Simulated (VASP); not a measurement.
# Te2Au (P-3m1) in VASP: further runs

The runs below take Te2Au through single point, with PBEsol.

All numbers are computed with VASP 6.6.1; they aren't measurements. Logs are shortened: lines on timing, memory, paths and dates and some standing lists are left out, and cuts for length are marked.

### 1 The cell of the first run

The structure is trigonal, space group P-3m1 (No. 164). Conventional cell: a = 4.155 Å, b = 4.155 Å, c = 5.084 Å, α = 90.00°, β = 90.00°, γ = 120.00°. Te (site symmetry 3m) has 3 Au at 2.81 Å and 6 Te at 3.22 to 3.79 Å within 3.8 Å. Within 3.7 Å of Au (site symmetry -3m) lie 6 Te at 2.81 Å.

### 2 Single point, PBEsol

The input, INCAR:

```
SYSTEM = Te2Au
PREC = Accurate
ENCUT = 520
EDIFF = 1E-6
ISMEAR = 0
SIGMA = 0.1
LREAL = .False.
LASPH = .True.
NELM = 100
ALGO = Normal
ISIF = 2
LWAVE = .False.
LCHARG = .True.
GGA = PS
LELF = .True.
LVHAR = .True.
NBANDS = 18
```

The input, KPOINTS:

```
regular mesh
0
Gamma
  12 12 8
  0 0 0
```

The input, POSCAR:

```
Te2Au
1.0
    4.1553894809      0.0000000000      0.0000000000
   -2.0776947404      3.5986728531      0.0000000000
    0.0000000000      0.0000000000      5.0843761547
Te Au
2 1
Direct
    0.6666666667      0.3333333333      0.2890814086
    0.3333333333      0.6666666667      0.7109185914
    0.0000000000      0.0000000000      0.0000000000
```

Potentials or basis: VASP PAW PBE potentials, release 64 (Te, Au).

Command:

```bash
cat potpaw_PBE.64/Te/POTCAR potpaw_PBE.64/Au/POTCAR > POTCAR
mpirun -np 1 vasp_std > vasp.out
```

OUTCAR:

```text
SYSTEM = Te2Au
   PREC = Accurate
   ENCUT = 520
   EDIFF = 1E-6
   ISMEAR = 0
   LREAL = .False.
   LASPH = .True.
   NELM = 100
   ISIF = 2
   GGA = PS

 ion  position               nearest neighbor table
   1  0.667  0.333  0.289-   3 2.81   3 2.81   3 2.81   2 3.22   2 3.22   2 3.22
   2  0.333  0.667  0.711-   3 2.81   3 2.81   3 2.81   1 3.22   1 3.22   1 3.22
   3  0.000  0.000  0.000-   1 2.81   2 2.81   2 2.81   1 2.81   1 2.81   2 2.81

  LATTYP: Found a hexagonal cell.
 ALAT       =     4.1553894809
 C/A-ratio  =     1.2235618774

  Lattice vectors:

 A1 = (   4.1553894809,   0.0000000000,   0.0000000000)
 A2 = (  -2.0776947404,   3.5986728531,   0.0000000000)
 A3 = (   0.0000000000,   0.0000000000,   5.0843761547)

Analysis of symmetry for initial positions (statically):
=====================================================================
 Subroutine PRICEL returns:
 Original cell was already a primitive cell.

 Routine SETGRP: Setting up the symmetry group for a
 hexagonal supercell.

 Subroutine GETGRP returns: Found 12 space group operations
 (whereof 12 operations were pure point group operations)
 out of a pool of 24 trial point group operations.

The static configuration has the point symmetry D_3d.

Analysis of symmetry for dynamics (positions and initial velocities):
=====================================================================
 Subroutine PRICEL returns:
 Original cell was already a primitive cell.

 Routine SETGRP: Setting up the symmetry group for a
 hexagonal supercell.

 Subroutine GETGRP returns: Found 12 space group operations
 (whereof 12 operations were pure point group operations)
 out of a pool of 24 trial point group operations.

The dynamic configuration has the point symmetry D_3d.

 Subroutine INISYM returns: Found 12 space group operations
 (whereof 12 operations are pure point group operations),
 and found     1 'primitive' translations

----------------------------------------------------------------------------------------

                                     Primitive cell

  volume of cell :      76.0312

  direct lattice vectors                    reciprocal lattice vectors
     4.155389481  0.000000000  0.000000000     0.240651329  0.138940109  0.000000000
    -2.077694740  3.598672853  0.000000000     0.000000000  0.277880219  0.000000000
     0.000000000  0.000000000  5.084376155     0.000000000  0.000000000  0.196680963

  length of vectors
     4.155389481  4.155389481  5.084376155     0.277880219  0.277880219  0.196680963

  position of ions in fractional coordinates (direct lattice)
     0.666666667  0.333333333  0.289081409
     0.333333333  0.666666667  0.710918591
     0.000000000  0.000000000  0.000000000

  ion indices of the primitive-cell ions
   primitive index   ion index
                 1           1
                 2           2
                 3           3

----------------------------------------------------------------------------------------

 KPOINTS: regular mesh

Automatic generation of k-mesh.
 Grid dimensions read from file:
 generate k-points for:   12   12    8

 Generating k-lattice:

  Cartesian coordinates                     Fractional coordinates (reciprocal lattice)
     0.020054277  0.011578342  0.000000000     0.083333333  0.000000000  0.000000000
     0.000000000  0.023156685  0.000000000     0.000000000  0.083333333  0.000000000
     0.000000000  0.000000000  0.024585120     0.000000000  0.000000000  0.125000000

  Length of vectors
     0.023156685  0.023156685  0.024585120

  Shift w.r.t. Gamma in fractional coordinates (k-lattice)
     0.000000000  0.000000000  0.000000000

 Subroutine IBZKPT returns following result:
 ===========================================

 Found    131 irreducible k-points:

 Following reciprocal coordinates:
            Coordinates               Weight
  0.000000  0.000000  0.000000      1.000000
  0.083333 -0.000000  0.000000      6.000000
  0.166667 -0.000000  0.000000      6.000000
  0.250000  0.000000  0.000000      6.000000
  0.333333  0.000000  0.000000      6.000000
  0.416667 -0.000000  0.000000      6.000000
[... 16 lines left out ...]
  0.166667 -0.000000  0.125000      6.000000
  0.000000  0.166667  0.125000      6.000000
 [... further k-points ...]
   k-points           NKPTS =    131   k-points in BZ     NKDIM =    131   number of bands    NBANDS=     18
   number of dos      NEDOS =    301   number of ions     NIONS =      3
   total plane-waves  NPLWV =  40960
   dimension x,y,z NGX =    32 NGY =   32 NGZ =   40
   dimension x,y,z NGXF=    64 NGYF=   64 NGZF=   80
   ions per type =               2   1
   NGX,Y,Z   is equivalent  to a cutoff of  12.80, 12.80, 13.08 a.u.
   NGXF,Y,Z  is equivalent  to a cutoff of  25.60, 25.60, 26.16 a.u.
 SYSTEM =  Te2Au
   PREC   = accura    normal or accurate (medium, high low for compatibility)
   ISTART =      0    job   : 0-new  1-cont  2-samecut
   ICHARG =      2    charge: 1-file 2-atom 10-const
   ISPIN  =      1    spin polarized calculation?
   LNONCOLLINEAR =      F non collinear calculations
   LSORBIT =      F    spin-orbit coupling
   LASPH  =      T    aspherical Exc in radial PAW
   ENCUT  =  520.0 eV  38.22 Ry    6.18 a.u.   7.73  7.73  9.45*2*pi/ulx,y,z
   NELM   =    100;   NELMIN=  2; NELMDL= -5     # of ELM steps
   EDIFF  = 0.1E-05   stopping-criterion for ELM
   LREAL  =      F    real-space projection
   EDIFFG = 0.1E-04   stopping-criterion for IOM
   NSW    =      0    number of steps for IOM
   IBRION =     -1    ionic relax: 0-MD 1-quasi-New 2-CG
   NFREE  =      0    steps in history (QN), initial steepest desc. (CG)
   ISIF   =      2    stress and relaxation
   ISYM   =      2    0-nonsym 1-usesym 2-fastsym
   POTIM  = 0.5000    time-step for ionic-motion
   TEBEG  =    0.0;   TEEND  =   0.0 temperature during run
   PSTRESS=    0.0 pullay stress
   NELECT =      23.0000    total number of electrons
   NUPDOWN=      -1.0000    fix difference up-down
   EMIN   =  10.00;   EMAX   =-10.00  energy-range for DOS
   EFERMI =   0.00;   METHOD = LEGACY
   ISMEAR =     0;   SIGMA  =   0.10  broadening in eV -4-tet -1-fermi 0-gaus
   EFERMI_NEDOS =   21; number of points for ismear=-14 and -15
   IALGO  =     38    algorithm
   IMIX   =      4    mixing-type and parameters
     AMIX     =   0.40;   BMIX     =  1.00
     AMIX_MAG =   1.60;   BMIX_MAG =  1.00
  volume/ion in A,a.u.               =      25.34       171.03
  Fermi-wavevector in a.u.,A,eV,Ry     =   1.098973  2.076757 16.432310  1.207741
  Thomas-Fermi vector in A             =   2.235359
   LORBIT       =      0    0 simple, 1 ext, 2 COOP (PROOUT), +10 PAW based schemes
   GGA     = PS    functional components
   LHFCALC =     F    Hartree Fock is set to
   AEXX    =    0.0000 exact exchange contribution
   IVDW    =     0    specifies the selected vdW correction
   LEPSILON=     F    determine dielectric tensor
   LRPA    =     F    only Hartree local field effects (RPA)
 non-spin polarized calculation
 Gauss-broadening in eV      SIGMA  =   0.10
  energy-cutoff  :      520.00
  volume of cell :       76.03
 maximum number of plane-waves:      2083
 NGX is ok and might be reduce to    32
   NGX = 15   NGY = 15   NGZ = 19

 number of electron      23.0000001 magnetization

 Free energy of the ion-electron system (eV)
  ---------------------------------------------------
  ext. energy  EPLUGINS =         0.00000000
  ---------------------------------------------------
  free energy    TOTEN  =       -11.28877543 eV

  energy without entropy =      -11.28174032  energy(sigma->0) =      -11.28525788

 E-fermi :   7.9097     XC(G=0): -10.5710

 val. band max:        7.8920078285   @ k =   0.2500   0.2500   0.0000
 cond. band min:       7.9168139765   @ k =  -0.0833   0.5000   0.2500
 fundamental gap:      0.0248061480
 Fermi energy:         7.9096914602

 k-point     1 :       0.0000    0.0000    0.0000
  band No.  band energies     occupation
      1      -5.7662      2.00000
      2      -2.1945      2.00000
      3       1.3671      2.00000
      4       2.0558      2.00000
      5       2.0558      2.00000
      6       3.2613      2.00000
[... 10 lines left out ...]
     17      13.7513      0.00000
     18      16.7098      0.00000

 k-point     2 :       0.0833   -0.0000    0.0000
  band No.  band energies     occupation
      1      -5.6990      2.00000
      2      -2.2469      2.00000
      3       1.4446      2.00000
      4       2.0856      2.00000
      5       2.1394      2.00000
      6       3.2361      2.00000
[... 10 lines left out ...]
     17      13.8363      0.00000
     18      15.8450      0.00000

 k-point     3 :       0.1667   -0.0000    0.0000
  band No.  band energies     occupation
      1      -5.5013      2.00000
      2      -2.3933      2.00000
      3       1.6650      2.00000
      4       2.1694      2.00000
      5       2.3674      2.00000
      6       3.1434      2.00000
[... 10 lines left out ...]
     17      14.0055      0.00000
     18      14.9332      0.00000

 k-point     4 :       0.2500    0.0000    0.0000
  band No.  band energies     occupation
      1      -5.1863      2.00000
      2      -2.6133      2.00000
      3       1.9937      2.00000
      4       2.2863      2.00000
      5       2.5869      2.00000
      6       2.9353      2.00000
[... 375 lines left out ...]
      4       2.1225      2.00000
      5       2.1850      2.00000
      6       3.2339      2.00000
[... 10 lines left out ...]
     17      13.7482      0.00000
     18      15.0885      0.00000

 k-point    23 :       0.1667   -0.0000    0.1250
  band No.  band energies     occupation
      1      -5.4304      2.00000
      2      -2.5722      2.00000
      3       1.6357      2.00000
      4       2.1300      2.00000
      5       2.5661      2.00000
      6       3.0556      2.00000
[... 10 lines left out ...]
     17      14.7148      0.00000
     18      14.8199      0.00000

 k-point    24 :       0.0000    0.1667    0.1250
  band No.  band energies     occupation
      1      -5.4238      2.00000
      2      -2.6138      2.00000
      3       1.7643      2.00000
      4       2.2259      2.00000
      5       2.4441      2.00000
      6       3.1802      2.00000
[... 10 lines left out ...]
     17      13.7156      0.00000
     18      14.0001      0.00000

 [... further k-points ...]

------------------------ aborting loop because EDIFF is reached ----------------------------------------

  FORCE on cell =-STRESS in cart. coord.  units (eV):
  Direction    XX          YY          ZZ          XY          YZ          ZX
  --------------------------------------------------------------------------------------
  -------------------------------------------------------------------------------------
  Total       -0.0436809     -0.0436809     -0.0415880     -0.0000000     -0.0000000      0.0000000
  in kB       -0.9204719     -0.9204719     -0.8763695     -0.0000000     -0.0000000      0.0000000
  external PRESSURE =      -0.9057711 kB  Pullay stress =       0.0000000 kB

 VOLUME and BASIS-vectors are now :
 -----------------------------------------------------------------------------
  energy-cutoff  :      520.00
  volume of cell :       76.03
      direct lattice vectors                 reciprocal lattice vectors
     4.155389481  0.000000000  0.000000000     0.240651329  0.138940109  0.000000000
    -2.077694740  3.598672853  0.000000000     0.000000000  0.277880219  0.000000000
     0.000000000  0.000000000  5.084376155     0.000000000  0.000000000  0.196680963

 POSITION                                       TOTAL-FORCE (eV/Angst)
 -----------------------------------------------------------------------------------
      2.07769      1.19956      1.46980         0.000000     -0.000000     -0.001360
     -0.00000      2.39912      3.61458         0.000000      0.000000      0.001360
      0.00000      0.00000      0.00000        -0.000000      0.000000      0.000000
 -----------------------------------------------------------------------------------
    total drift:                               -0.000000     -0.000000      0.000000

  FREE ENERGIE OF THE ION-ELECTRON SYSTEM (eV)
  ---------------------------------------------------
  free  energy   TOTEN  =       -11.2887754343 eV

  energy  without entropy=      -11.2817403233  energy(sigma->0) =      -11.28525788
```

It took 92 s on 1 thread of AMD EPYC 9R45 (Zen 5), shared host; peak memory 0.29 GiB.

What came out:

| Property | Result |
| --- | --- |
| Free energy | -11.2888 eV |
| Pressure | -0.1 GPa |
| Band gap on the k mesh | zero (an odd number of electrons rules out a gap without spin polarisation) |

Caveat: the PAW data sets were made with another functional, which shifts forces and pressure a little; spin-orbit coupling is left out, which moves the levels of the heavy elements.

(Continued in part 2 of 2.)
